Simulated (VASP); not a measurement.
# HfTaN2 in VASP: further runs

Runs on HfTaN2. Level: PBEsol. Tasks: single point.

All numbers are computed with VASP 6.6.1; they aren't measurements. Logs are shortened: lines on timing, memory, paths and dates and some standing lists are left out, and cuts for length are marked.

## Step 1: The cell of the first run

Symmetry: R-3m, No. 166, trigonal system. The conventional cell has a = 3.173 Å, b = 3.173 Å, c = 15.403 Å, α = 90.00°, β = 90.00°, γ = 120.00°. Within 3.0 Å of Ta (site symmetry -3m) lie 6 N at 2.24 Å. Within 3.0 Å of Hf (site symmetry -3m) lie 6 N at 2.23 Å. Within 3.0 Å of N (site symmetry 3m) lie 3 Hf at 2.23 Å and 3 Ta at 2.24 Å.

## Step 2: Single point, PBEsol

Contents of INCAR:

```
SYSTEM = HfTaN2
PREC = Accurate
ENCUT = 520
EDIFF = 1E-6
ISMEAR = -1
SIGMA = 0.05
LREAL = .FALSE.
LASPH = .TRUE.
NELM = 100
ALGO = Normal
ISIF = 2
LWAVE = .FALSE.
LCHARG = .FALSE.
GGA = PS
NBANDS = 24
```

Contents of KPOINTS:

```
regular mesh
0
G
  10 10 10
  0 0 0
```

Contents of POSCAR:

```
HfTaN2
1.0
    1.5863159867      0.9158599620      5.1343890851
   -1.5863159867      0.9158599620      5.1343890851
    0.0000000000     -1.8317199239      5.1343890851
Ta Hf N
1 1 2
Direct
    0.5000000000      0.5000000000      0.5000000000
    0.0000000000      0.0000000000      0.0000000000
    0.7497020000      0.7497020000      0.7497020000
    0.2502980000      0.2502980000      0.2502980000
```

Potentials or basis: VASP PAW PBE potentials, release 64 (Ta_pv, Hf_pv, N).

On the command line:

```console
cat potpaw_PBE.64/Ta_pv/POTCAR potpaw_PBE.64/Hf_pv/POTCAR potpaw_PBE.64/N/POTCAR > POTCAR
mpirun -np 1 vasp_std > vasp.out
```

OUTCAR:

```text
SYSTEM = HfTaN2
   PREC = Accurate
   ENCUT = 520
   EDIFF = 1E-6
   ISMEAR = -1
   LREAL = .FALSE.
   LASPH = .TRUE.
   NELM = 100
   ISIF = 2
   GGA = PS

 ion  position               nearest neighbor table
   1  0.500  0.500  0.500-   4 2.24   4 2.24   3 2.24   3 2.24   4 2.24   3 2.24   2 3.15   2 3.15
                             2 3.15   2 3.15   2 3.15   2 3.15
   2  0.000  0.000  0.000-   3 2.23   3 2.23   4 2.23   4 2.23   3 2.23   4 2.23   1 3.15   1 3.15
                             1 3.15   1 3.15   1 3.15   1 3.15
   3  0.750  0.750  0.750-   2 2.23   2 2.23   2 2.23   1 2.24   1 2.24   1 2.24
   4  0.250  0.250  0.250-   2 2.23   2 2.23   2 2.23   1 2.24   1 2.24   1 2.24

  LATTYP: Found a trigonal (rhomboedric) cell.
 ALAT       =     5.4513437937
 COS(alpha) =     0.8306433503

  Lattice vectors:

 A1 = (   1.5863159867,   0.9158599620,   5.1343890851)
 A2 = (  -1.5863159867,   0.9158599620,   5.1343890851)
 A3 = (   0.0000000000,  -1.8317199239,   5.1343890851)

Analysis of symmetry for initial positions (statically):
=====================================================================
 Subroutine PRICEL returns:
 Original cell was already a primitive cell.

 Routine SETGRP: Setting up the symmetry group for a
 trigonal (rhombohedral) supercell.

 Subroutine GETGRP returns: Found 12 space group operations
 (whereof 12 operations were pure point group operations)
 out of a pool of 12 trial point group operations.

The static configuration has the point symmetry D_3d.

Analysis of symmetry for dynamics (positions and initial velocities):
=====================================================================
 Subroutine PRICEL returns:
 Original cell was already a primitive cell.

 Routine SETGRP: Setting up the symmetry group for a
 trigonal (rhombohedral) supercell.

 Subroutine GETGRP returns: Found 12 space group operations
 (whereof 12 operations were pure point group operations)
 out of a pool of 12 trial point group operations.

The dynamic configuration has the point symmetry D_3d.

 Subroutine INISYM returns: Found 12 space group operations
 (whereof 12 operations are pure point group operations),
 and found     1 'primitive' translations

----------------------------------------------------------------------------------------

                                     Primitive cell

  volume of cell :      44.7568

  direct lattice vectors                    reciprocal lattice vectors
     1.586315987  0.915859962  5.134389085     0.315195714  0.181978330  0.064921713
    -1.586315987  0.915859962  5.134389085    -0.315195714  0.181978330  0.064921713
     0.000000000 -1.831719924  5.134389085     0.000000000 -0.363956661  0.064921713

  length of vectors
     5.451343794  5.451343794  5.451343794     0.369701609  0.369701609  0.369701609

  position of ions in fractional coordinates (direct lattice)
     0.500000000  0.500000000  0.500000000
     0.000000000  0.000000000  0.000000000
     0.749702000  0.749702000  0.749702000
     0.250298000  0.250298000  0.250298000

  ion indices of the primitive-cell ions
   primitive index   ion index
                 1           1
                 2           2
                 3           3
                 4           4

----------------------------------------------------------------------------------------

 KPOINTS: regular mesh

Automatic generation of k-mesh.
 Grid dimensions read from file:
 generate k-points for:   10   10   10

 Generating k-lattice:

  Cartesian coordinates                     Fractional coordinates (reciprocal lattice)
     0.031519571  0.018197833  0.006492171     0.100000000  0.000000000 -0.000000000
    -0.031519571  0.018197833  0.006492171     0.000000000  0.100000000 -0.000000000
     0.000000000 -0.036395666  0.006492171    -0.000000000 -0.000000000  0.100000000

  Length of vectors
     0.036970161  0.036970161  0.036970161

  Shift w.r.t. Gamma in fractional coordinates (k-lattice)
     0.000000000  0.000000000  0.000000000

 Subroutine IBZKPT returns following result:
 ===========================================

 Found    116 irreducible k-points:

 Following reciprocal coordinates:
            Coordinates               Weight
  0.000000  0.000000  0.000000      1.000000
  0.100000 -0.000000  0.000000      6.000000
  0.200000 -0.000000  0.000000      6.000000
  0.300000 -0.000000  0.000000      6.000000
  0.400000 -0.000000  0.000000      6.000000
  0.500000 -0.000000 -0.000000      3.000000
[... 16 lines left out ...]
  0.300000  0.300000  0.000000      6.000000
  0.400000  0.300000 -0.000000     12.000000
 [... further k-points ...]
   k-points           NKPTS =    116   k-points in BZ     NKDIM =    116   number of bands    NBANDS=     24
   number of dos      NEDOS =    301   number of ions     NIONS =      4
   total plane-waves  NPLWV =  74088
   dimension x,y,z NGX =    42 NGY =   42 NGZ =   42
   dimension x,y,z NGXF=    84 NGYF=   84 NGZF=   84
   ions per type =               1   1   2
   NGX,Y,Z   is equivalent  to a cutoff of  12.81, 12.81, 12.81 a.u.
   NGXF,Y,Z  is equivalent  to a cutoff of  25.62, 25.62, 25.62 a.u.
 SYSTEM =  HfTaN2
   PREC   = accura    normal or accurate (medium, high low for compatibility)
   ISTART =      0    job   : 0-new  1-cont  2-samecut
   ICHARG =      2    charge: 1-file 2-atom 10-const
   ISPIN  =      1    spin polarized calculation?
   LNONCOLLINEAR =      F non collinear calculations
   LSORBIT =      F    spin-orbit coupling
   LASPH  =      T    aspherical Exc in radial PAW
   ENCUT  =  520.0 eV  38.22 Ry    6.18 a.u.  10.14 10.14 10.14*2*pi/ulx,y,z
   NELM   =    100;   NELMIN=  2; NELMDL= -5     # of ELM steps
   EDIFF  = 0.1E-05   stopping-criterion for ELM
   LREAL  =      F    real-space projection
   EDIFFG = 0.1E-04   stopping-criterion for IOM
   NSW    =      0    number of steps for IOM
   IBRION =     -1    ionic relax: 0-MD 1-quasi-New 2-CG
   NFREE  =      0    steps in history (QN), initial steepest desc. (CG)
   ISIF   =      2    stress and relaxation
   ISYM   =      2    0-nonsym 1-usesym 2-fastsym
   POTIM  = 0.5000    time-step for ionic-motion
   TEBEG  =    0.0;   TEEND  =   0.0 temperature during run
   PSTRESS=    0.0 pullay stress
   NELECT =      31.0000    total number of electrons
   NUPDOWN=      -1.0000    fix difference up-down
   EMIN   =  10.00;   EMAX   =-10.00  energy-range for DOS
   EFERMI =   0.00;   METHOD = LEGACY
   ISMEAR =    -1;   SIGMA  =   0.05  broadening in eV -4-tet -1-fermi 0-gaus
   EFERMI_NEDOS =   21; number of points for ismear=-14 and -15
   IALGO  =     38    algorithm
   IMIX   =      4    mixing-type and parameters
     AMIX     =   0.40;   BMIX     =  1.00
     AMIX_MAG =   1.60;   BMIX_MAG =  1.00
  volume/ion in A,a.u.               =      11.19        75.51
  Fermi-wavevector in a.u.,A,eV,Ry     =   1.448469  2.737209 28.545862  2.098062
  Thomas-Fermi vector in A             =   2.566306
   LORBIT       =      0    0 simple, 1 ext, 2 COOP (PROOUT), +10 PAW based schemes
   GGA     = PS    functional components
   LHFCALC =     F    Hartree Fock is set to
   AEXX    =    0.0000 exact exchange contribution
   IVDW    =     0    specifies the selected vdW correction
   LEPSILON=     F    determine dielectric tensor
   LRPA    =     F    only Hartree local field effects (RPA)
 non-spin polarized calculation
  energy-cutoff  :      520.00
  volume of cell :       44.76
 maximum number of plane-waves:      1220
 NGX is ok and might be reduce to    42
   NGX = 21   NGY = 21   NGZ = 21

 number of electron      31.0000002 magnetization

 Free energy of the ion-electron system (eV)
  ---------------------------------------------------
  ext. energy  EPLUGINS =         0.00000000
  ---------------------------------------------------
  free energy    TOTEN  =       -46.28080540 eV

  energy without entropy =      -46.26838935  energy(sigma->0) =      -46.27459737

 E-fermi :   8.6003     XC(G=0): -13.1805

 val. band max:        8.5895494877   @ k =   0.5000   0.5000   0.3000
 cond. band min:       8.6127088321   @ k =  -0.1000   0.1000   0.1000
 fundamental gap:      0.0231593444
 Fermi energy:         8.6002648930

 k-point     1 :       0.0000    0.0000    0.0000
  band No.  band energies     occupation
      1     -27.2542      2.00000
      2     -26.9341      2.00000
      3     -26.9341      2.00000
      4     -23.1069      2.00000
      5     -22.6477      2.00000
      6     -22.6477      2.00000
[... 16 lines left out ...]
     23      11.6059      0.00000
     24      12.7059      0.00000

 k-point     2 :       0.1000   -0.0000    0.0000
  band No.  band energies     occupation
      1     -27.2408      2.00000
      2     -26.9857      2.00000
      3     -26.9454      2.00000
      4     -23.0966      2.00000
      5     -22.7282      2.00000
      6     -22.6642      2.00000
[... 16 lines left out ...]
     23      11.5132      0.00000
     24      13.8365      0.00000

 k-point     3 :       0.2000   -0.0000    0.0000
  band No.  band energies     occupation
      1     -27.2060      2.00000
      2     -27.1184      2.00000
      3     -26.9748      2.00000
      4     -23.0693      2.00000
      5     -22.9320      2.00000
      6     -22.7073      2.00000
[... 16 lines left out ...]
     23      13.3983      0.00000
     24      14.4100      0.00000

 k-point     4 :       0.3000   -0.0000    0.0000
  band No.  band energies     occupation
      1     -27.2791      2.00000
      2     -27.1614      2.00000
      3     -27.0110      2.00000
      4     -23.1751      2.00000
      5     -23.0316      2.00000
      6     -22.7600      2.00000
[... 16 lines left out ...]
     23      13.3499      0.00000
     24      16.0046      0.00000

 k-point     5 :       0.4000   -0.0000    0.0000
  band No.  band energies     occupation
      1     -27.4048      2.00000
      2     -27.1263      2.00000
      3     -27.0400      2.00000
      4     -23.3613      2.00000
      5     -23.0022      2.00000
      6     -22.8021      2.00000
[... 16 lines left out ...]
     23      13.9674      0.00000
     24      15.4390      0.00000

 k-point     6 :       0.5000   -0.0000   -0.0000
  band No.  band energies     occupation
      1     -27.4521      2.00000
      2     -27.1128      2.00000
      3     -27.0510      2.00000
      4     -23.4309      2.00000
      5     -22.9906      2.00000
      6     -22.8181      2.00000
[... 16 lines left out ...]
     23      14.8337      0.00000
     24      14.9242      0.00000
[... 379 lines left out ...]
 k-point    21 :      -0.3000    0.2000    0.0000
  band No.  band energies     occupation
      1     -27.3680      2.00000
      2     -27.1429      2.00000
      3     -27.1180      2.00000
      4     -23.3023      2.00000
      5     -22.9905      2.00000
      6     -22.9429      2.00000
[... 16 lines left out ...]
     23      14.0871      0.00000
     24      16.0741      0.00000

 k-point    22 :      -0.2000    0.2000    0.0000
  band No.  band energies     occupation
      1     -27.3039      2.00000
      2     -27.1457      2.00000
      3     -27.0785      2.00000
      4     -23.2094      2.00000
      5     -23.0124      2.00000
      6     -22.8553      2.00000
[... 16 lines left out ...]
     23      14.1190      0.00000
     24      15.0816      0.00000

 k-point    23 :       0.3000    0.3000    0.0000
  band No.  band energies     occupation
      1     -27.2830      2.00000
      2     -27.1650      2.00000
      3     -27.0120      2.00000
      4     -23.1683      2.00000
      5     -23.0222      2.00000
      6     -22.7576      2.00000
[... 16 lines left out ...]
     23      13.6347      0.00000
     24      14.6326      0.00000

 k-point    24 :       0.4000    0.3000   -0.0000
  band No.  band energies     occupation
      1     -27.3503      2.00000
      2     -27.1440      2.00000
      3     -27.0551      2.00000
      4     -23.2580      2.00000
      5     -22.9992      2.00000
      6     -22.8213      2.00000
[... 16 lines left out ...]
     23      13.9850      0.00000
     24      15.0849      0.00000

 [... further k-points ...]

------------------------ aborting loop because EDIFF is reached ----------------------------------------

  FORCE on cell =-STRESS in cart. coord.  units (eV):
  Direction    XX          YY          ZZ          XY          YZ          ZX
  --------------------------------------------------------------------------------------
  -------------------------------------------------------------------------------------
  Total       -2.4849899     -2.4849899     -2.3697341      0.0000000     -0.0000000      0.0000000
  in kB      -88.9562392    -88.9562392    -84.8303777      0.0000000     -0.0000000      0.0000000
  external PRESSURE =     -87.5809520 kB  Pullay stress =       0.0000000 kB

 VOLUME and BASIS-vectors are now :
 -----------------------------------------------------------------------------
  energy-cutoff  :      520.00
  volume of cell :       44.76
      direct lattice vectors                 reciprocal lattice vectors
     1.586315987  0.915859962  5.134389085     0.315195714  0.181978330  0.064921713
    -1.586315987  0.915859962  5.134389085    -0.315195714  0.181978330  0.064921713
     0.000000000 -1.831719924  5.134389085     0.000000000 -0.363956661  0.064921713

 POSITION                                       TOTAL-FORCE (eV/Angst)
 -----------------------------------------------------------------------------------
      0.00000      0.00000      7.70158        -0.000000      0.000000      0.000000
      0.00000      0.00000      0.00000         0.000000      0.000000      0.000000
      0.00000      0.00000     11.54779         0.000000      0.000000      0.102708
      0.00000      0.00000      3.85538         0.000000     -0.000000     -0.102708
 -----------------------------------------------------------------------------------
    total drift:                               -0.000000     -0.000000      0.000000

  FREE ENERGIE OF THE ION-ELECTRON SYSTEM (eV)
  ---------------------------------------------------
  free  energy   TOTEN  =       -46.2808053968 eV

  energy  without entropy=      -46.2683893509  energy(sigma->0) =      -46.27459737
```

It took 9.6 min on 1 thread of Intel Xeon 8259CL, shared host; peak memory 0.35 GiB.

Results:

- Free energy: -46.2808 eV
- Pressure: -8.8 GPa
- Largest force: 0.103 eV/Å
- Band gap on the k mesh: zero (an odd number of electrons rules out a gap without spin polarisation)

Forces in eV/Å, atoms in the order of the input:
```
Ta   0.000  0.000  0.000
Hf   0.000  0.000  0.000
N    0.000  0.000  0.103
N    0.000  0.000 -0.103
```

Stress tensor (GPa, compression positive):
```
-8.90  0.00  0.00
 0.00 -8.90  0.00
 0.00  0.00 -8.48
```

Caveat: the cell stands under tension; the PAW data sets were made with another functional, which shifts forces and pressure a little; spin-orbit coupling is left out, which moves the levels of the heavy elements.

## Step 3: Single point, PBEsol (11.41 Å³/atom)

This run uses another cell than the first one, of 11.41 Å³/atom.

Contents of INCAR:

```
SYSTEM = HfTaN2
PREC = Accurate
ENCUT = 520
EDIFF = 1E-6
ISMEAR = -1
SIGMA = 0.05
LREAL = .FALSE.
LASPH = .TRUE.
NELM = 60
ALGO = Normal
ISIF = 2
LWAVE = .FALSE.
LCHARG = .TRUE.
GGA = PS
LELF = .TRUE.
LVHAR = .TRUE.
NBANDS = 24
```

Contents of KPOINTS:

```
Automatic mesh
0
G
  10 10 10
  0 0 0
```

Contents of POSCAR:

```
HfTaN2
1.0
    1.5968216968      0.9219254365      5.1683926528
   -1.5968216968      0.9219254365      5.1683926528
    0.0000000000     -1.8438508730      5.1683926528
Ta Hf N
1 1 2
Direct
    0.5000000000      0.5000000000      0.5000000000
    0.0000000000      0.0000000000      0.0000000000
    0.7497020000      0.7497020000      0.7497020000
    0.2502980000      0.2502980000      0.2502980000
```

Potentials or basis: VASP PAW PBE potentials, release 64 (Ta_pv, Hf_pv, N).

On the command line:

```console
cat potpaw_PBE.64/Ta_pv/POTCAR potpaw_PBE.64/Hf_pv/POTCAR potpaw_PBE.64/N/POTCAR > POTCAR
mpirun -np 1 vasp_std > vasp.out
```

It took 10 min on 1 thread of Intel Xeon 8259CL, shared host; peak memory 0.35 GiB.

It converged, with:

- Free energy: -46.2172 eV
- Pressure: -14.1 GPa
- Largest force: 0.085 eV/Å
- Band gap on the k mesh: zero (an odd number of electrons rules out a gap without spin polarisation)

Forces on the atoms (eV/Å):
```
Ta   0.000  0.000  0.000
Hf   0.000  0.000  0.000
N    0.000  0.000  0.085
N    0.000  0.000 -0.085
```

Stress tensor (GPa, compression positive):
```
-14.28   0.00   0.00
  0.00 -14.28   0.00
  0.00   0.00 -13.89
```

Levels at points of the mesh, in eV from the Fermi level:
| k point | band 11 | band 12 | band 13 | band 14 | band 15 | band 16 | band 17 | band 18 | band 19 | band 20 |
| --- | --- | --- | --- | --- | --- | --- | --- | --- | --- | --- |
| (0.00, 0.00, 0.00) | -6.68 | -3.27 | -3.27 | -3.23 | -1.27 | -1.27 | -1.11 | 0.96 | 0.96 | 1.46 |
| (0.50, 0.00, 0.00) | -6.11 | -6.08 | -5.61 | -5.46 | -1.61 | -0.77 | 2.50 | 2.54 | 3.78 | 4.29 |
| (0.50, 0.50, 0.00) | -6.56 | -5.89 | -4.44 | -4.04 | -3.99 | 2.29 | 2.30 | 2.86 | 2.94 | 4.06 |
| (0.50, 0.50, 0.50) | -5.61 | -5.61 | -5.33 | -5.33 | -0.50 | -0.13 | -0.13 | 0.37 | 1.14 | 1.14 |

Caveat: the cell stands under tension; the PAW data sets were made with another functional, which shifts forces and pressure a little; spin-orbit coupling is left out, which moves the levels of the heavy elements.

[end of part 1 of 2]

The gap in the log of VASP goes by the Fermi energy; the results here count the filled bands.